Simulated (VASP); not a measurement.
# KCl in VASP: single point with LDA

Aim: the single point of KCl with LDA.

Everything below comes from runs of VASP 6.6.1. Logs are shortened: lines on timing, memory, paths and dates and some standing lists are left out, and cuts for length are marked.

## Step 1: The cell of the first run

The cell holds a slab with vacuum, 16 atoms: a = 8.887 Å, b = 6.284 Å, c = 19.665 Å, α = 90.00°, β = 90.00°, γ = 90.00°.

## Step 2: Single point, LDA

Input file INCAR:

```
SYSTEM = KCl
PREC = Accurate ; ENCUT = 520
EDIFF = 1E-6 ; ISMEAR = -1
SIGMA = 0.05 ; LREAL = Auto
LASPH = .TRUE. ; NELM = 60
ALGO = Normal ; ISIF = 2
LWAVE = .FALSE. ; LCHARG = .TRUE.
LELF = .TRUE. ; LVHAR = .TRUE.
NBANDS = 78
```

Input file KPOINTS:

```
Automatic mesh
0
G
  1 2 1
  0 0 0
```

Input file POSCAR:

```
KCl
1.0
    8.8865540000      0.0000000000      0.0000000000
    0.0000000000      6.2837430000      0.0000000000
    0.0000000000      0.0000000000     19.6649160000
K Cl
8 8
Direct
    0.0000000000      0.0000000000      0.0508519750
    0.7500000000      0.5000000000      0.1504833317
    0.2500000000      0.5000000000      0.1504833317
    0.5000000000      0.0000000000      0.0508519750
    0.5000000000      0.0000000000      0.2624074124
    0.2500000000      0.5000000000      0.3606057365
    0.7500000000      0.5000000000      0.3606057365
    0.0000000000      0.0000000000      0.2624074124
    0.2500000000      0.0000000000      0.1499982979
    0.5000000000      0.5000000000      0.0508519750
    0.0000000000      0.5000000000      0.0508519750
    0.7500000000      0.0000000000      0.1499982979
    0.7500000000      0.0000000000      0.3626339576
    0.0000000000      0.5000000000      0.2618559965
    0.5000000000      0.5000000000      0.2618559965
    0.2500000000      0.0000000000      0.3626339576
```

Potentials or basis: VASP PAW LDA potentials, release 64 (K_sv, Cl).

Started as:

```sh
cat potpaw_LDA.64/K_sv/POTCAR potpaw_LDA.64/Cl/POTCAR > POTCAR
mpirun -np 1 vasp_std > vasp.out
```

OUTCAR:

```text
SYSTEM = KCl
   PREC = Accurate
   ENCUT = 520
   EDIFF = 1E-6
   ISMEAR = -1
   LREAL = Auto
   LASPH = .TRUE.
   NELM = 60
   ISIF = 2

 ion  position               nearest neighbor table
   1  0.000  0.000  0.051-   9 2.96  12 2.96  11 3.14  11 3.14
   2  0.750  0.500  0.150-  10 2.96  11 2.96  14 3.12  15 3.12  12 3.14  12 3.14
   3  0.250  0.500  0.150-  10 2.96  11 2.96  14 3.12  15 3.12   9 3.14   9 3.14
   4  0.500  0.000  0.051-   9 2.96  12 2.96  10 3.14  10 3.14
   5  0.500  0.000  0.262-  13 2.97  16 2.97   9 3.13  12 3.13  15 3.14  15 3.14
   6  0.250  0.500  0.361-  14 2.95  15 2.95  16 3.14  16 3.14
   7  0.750  0.500  0.361-  14 2.95  15 2.95  13 3.14  13 3.14
   8  0.000  0.000  0.262-  13 2.97  16 2.97   9 3.13  12 3.13  14 3.14  14 3.14
   9  0.250  0.000  0.150-   1 2.96   4 2.96   5 3.13   8 3.13   3 3.14   3 3.14
  10  0.500  0.500  0.051-   2 2.96   3 2.96   4 3.14   4 3.14
  11  0.000  0.500  0.051-   2 2.96   3 2.96   1 3.14   1 3.14
  12  0.750  0.000  0.150-   1 2.96   4 2.96   5 3.13   8 3.13   2 3.14   2 3.14
  13  0.750  0.000  0.363-   5 2.97   8 2.97   7 3.14   7 3.14
  14  0.000  0.500  0.262-   6 2.95   7 2.95   2 3.12   3 3.12   8 3.14   8 3.14
  15  0.500  0.500  0.262-   6 2.95   7 2.95   2 3.12   3 3.12   5 3.14   5 3.14
  16  0.250  0.000  0.363-   5 2.97   8 2.97   6 3.14   6 3.14
[... 8 lines left out ...]
 A1 = (   0.0000000000,  -6.2837430000,   0.0000000000)
 A2 = (   8.8865540000,   0.0000000000,   0.0000000000)
 A3 = (   0.0000000000,   0.0000000000,  19.6649160000)

Analysis of symmetry for initial positions (statically):
=====================================================================
 Subroutine PRICEL returns following result:

  LATTYP: Found a simple orthorhombic cell.
 ALAT       =     4.4432770000
 B/A-ratio  =     1.4142136536
 C/A-ratio  =     4.4257686388

  Lattice vectors:

 A1 = (   4.4432770000,   0.0000000000,   0.0000000000)
 A2 = (   0.0000000000,   6.2837430000,   0.0000000000)
 A3 = (   0.0000000000,   0.0000000000,  19.6649160000)

   2 primitive cells build up your supercell.

 Routine SETGRP: Setting up the symmetry group for a
 simple orthorhombic supercell.

 Subroutine GETGRP returns: Found  4 space group operations
 (whereof  4 operations were pure point group operations)
 out of a pool of  8 trial point group operations.

The static configuration has the point symmetry C_2v.

Analysis of symmetry for dynamics (positions and initial velocities):
=====================================================================
 Subroutine PRICEL returns following result:
[... 123 lines left out ...]
   EMIN   =  10.00;   EMAX   =-10.00  energy-range for DOS
   EFERMI =   0.00;   METHOD = LEGACY
   ISMEAR =    -1;   SIGMA  =   0.05  broadening in eV -4-tet -1-fermi 0-gaus
   EFERMI_NEDOS =   21; number of points for ismear=-14 and -15
   IALGO  =     38    algorithm
   IMIX   =      4    mixing-type and parameters
     AMIX     =   0.40;   BMIX     =  1.00
     AMIX_MAG =   1.60;   BMIX_MAG =  1.00
  volume/ion in A,a.u.               =      68.63       463.15
  Fermi-wavevector in a.u.,A,eV,Ry     =   0.799706  1.511225  8.701323  0.639529
  Thomas-Fermi vector in A             =   1.906861
   LORBIT       =      0    0 simple, 1 ext, 2 COOP (PROOUT), +10 PAW based schemes
   GGA     = CA    functional components
   LHFCALC =     F    Hartree Fock is set to
   AEXX    =    0.0000 exact exchange contribution
   IVDW    =     0    specifies the selected vdW correction
   LEPSILON=     F    determine dielectric tensor
   LRPA    =     F    only Hartree local field effects (RPA)
 non-spin polarized calculation
  energy-cutoff  :      520.00
  volume of cell :     1098.11
 maximum number of plane-waves:     29603
 NGX is ok and might be reduce to    70
   NGX = 33   NGY = 23   NGZ = 73

 number of electron     128.0000001 magnetization

 Free energy of the ion-electron system (eV)
  ---------------------------------------------------
  ext. energy  EPLUGINS =         0.00000000
  ---------------------------------------------------
  free energy    TOTEN  =       -56.68332442 eV

  energy without entropy =      -56.68332442  energy(sigma->0) =      -56.68332442

 E-fermi :  -2.7458     XC(G=0):  -4.0670

 val. band max:       -4.0218442326   @ k =   0.0000   0.0000   0.0000
 cond. band min:       0.3489839734   @ k =   0.0000   0.0000   0.0000
 fundamental gap:      4.3708282060
 Fermi energy:        -2.7458396627

 k-point     1 :       0.0000    0.0000    0.0000
  band No.  band energies     occupation
      1     -31.8462      2.00000
      2     -31.8461      2.00000
      3     -31.8422      2.00000
      4     -31.8421      2.00000
      5     -30.9887      2.00000
      6     -30.9835      2.00000
[... 68 lines left out ...]
     75       2.6236      0.00000
     76       2.7330      0.00000

 k-point     2 :       0.0000    0.5000    0.0000
  band No.  band energies     occupation
      1     -31.8461      2.00000
      2     -31.8459      2.00000
      3     -31.8421      2.00000
      4     -31.8420      2.00000
      5     -30.9879      2.00000
      6     -30.9834      2.00000
[... 68 lines left out ...]
     75       3.0740      0.00000
     76       3.1148      0.00000
 [bands above 76 left out]

------------------------ aborting loop because EDIFF is reached ----------------------------------------

  FORCE on cell =-STRESS in cart. coord.  units (eV):
  Direction    XX          YY          ZZ          XY          YZ          ZX
  --------------------------------------------------------------------------------------
  -------------------------------------------------------------------------------------
  Total        1.1654908     -9.0605626     -0.4519194      0.0000000      0.0000000      0.0000000
  in kB        1.7004957    -13.2197078     -0.6593677      0.0000000      0.0000000      0.0000000
  external PRESSURE =      -4.0595266 kB  Pullay stress =       0.0000000 kB

 VOLUME and BASIS-vectors are now :
 -----------------------------------------------------------------------------
  energy-cutoff  :      520.00
  volume of cell :     1098.11
      direct lattice vectors                 reciprocal lattice vectors
     8.886554000  0.000000000  0.000000000     0.112529559  0.000000000  0.000000000
     0.000000000  6.283743000  0.000000000     0.000000000  0.159140818  0.000000000
     0.000000000  0.000000000 19.664916000     0.000000000  0.000000000  0.050851984

 POSITION                                       TOTAL-FORCE (eV/Angst)
 -----------------------------------------------------------------------------------
      0.00000      0.00000      1.00000         0.000000     -0.000000      0.041402
      6.66492      3.14187      2.95924        -0.000000     -0.000000     -0.010306
      2.22164      3.14187      2.95924        -0.000000     -0.000000     -0.010306
      4.44328      0.00000      1.00000         0.000000     -0.000000      0.041402
      4.44328      0.00000      5.16022        -0.000000     -0.000000     -0.009524
      2.22164      3.14187      7.09128        -0.000000     -0.000000     -0.002179
[... 8 lines left out ...]
      4.44328      3.14187      5.14938        -0.000000      0.000000     -0.010873
      2.22164      0.00000      7.13117        -0.000000     -0.000000     -0.016039
 -----------------------------------------------------------------------------------
    total drift:                                0.000000      0.000000     -0.005476

  FREE ENERGIE OF THE ION-ELECTRON SYSTEM (eV)
  ---------------------------------------------------
  free  energy   TOTEN  =       -56.6833244182 eV

  energy  without entropy=      -56.6833244182  energy(sigma->0) =      -56.68332442
```

OSZICAR:

```text
N       E                     dE             d eps       ncg     rms          rms(c)
DAV:   1     0.117321294047E+04    0.11732E+04   -0.50661E+04   328   0.129E+03
DAV:   2     0.111761093835E+03   -0.10615E+04   -0.10321E+04   404   0.348E+02
DAV:   3    -0.536180473033E+02   -0.16538E+03   -0.16481E+03   392   0.117E+02
[... 15 lines left out ...]
DAV:  19    -0.566832144679E+02   -0.36189E-03   -0.29910E-05   288   0.917E-03    0.231E-03
DAV:  20    -0.566832878635E+02   -0.73396E-04   -0.46798E-06   274   0.374E-03    0.200E-03
DAV:  21    -0.566833166395E+02   -0.28776E-04   -0.12844E-06   240   0.209E-03    0.125E-03
DAV:  22    -0.566833239152E+02   -0.72756E-05   -0.35279E-07   240   0.132E-03    0.721E-04
DAV:  23    -0.566833244182E+02   -0.50301E-06   -0.94172E-09   240   0.773E-04
   1 F= -.56683324E+02 E0= -.56683324E+02  d E =-.293572E-10
```

Run time: 4.5 min. Hardware: 1 thread of Intel Xeon 6975P-C (Granite Rapids), shared host; peak memory 0.66 GiB.

What came out:

```
Free energy            : -56.6833 eV
Largest force          : 0.041 eV/Å
Band gap on the k mesh : 4.37 eV
```

Forces in eV/Å, atoms in the order of the input:
```
K    0.000  0.000  0.041
K    0.000  0.000 -0.010
K    0.000  0.000 -0.010
K    0.000  0.000  0.041
K    0.000  0.000 -0.010
K    0.000  0.000 -0.002
K    0.000  0.000 -0.002
K    0.000  0.000 -0.010
Cl   0.000  0.000  0.027
Cl   0.000  0.000 -0.020
Cl   0.000  0.000 -0.020
Cl   0.000  0.000  0.027
Cl   0.000  0.000 -0.016
Cl   0.000  0.000 -0.011
Cl   0.000  0.000 -0.011
Cl   0.000  0.000 -0.016
```

Levels at points of the mesh, in eV from the valence-band top:
```tsv
k point	band 60	band 61	band 62	band 63	band 64	band 65	band 66	band 67	band 68	band 69
(0.00, 0.00, 0.00)	-0.23	-0.15	-0.15	-0.03	0.00	4.37	4.82	5.78	6.02	6.04
(0.00, 0.50, 0.00)	-0.22	-0.19	-0.18	-0.04	-0.04	5.35	5.37	6.22	6.23	6.34
```

Caveat: the k points lie up to 0.71 Å⁻¹ apart.
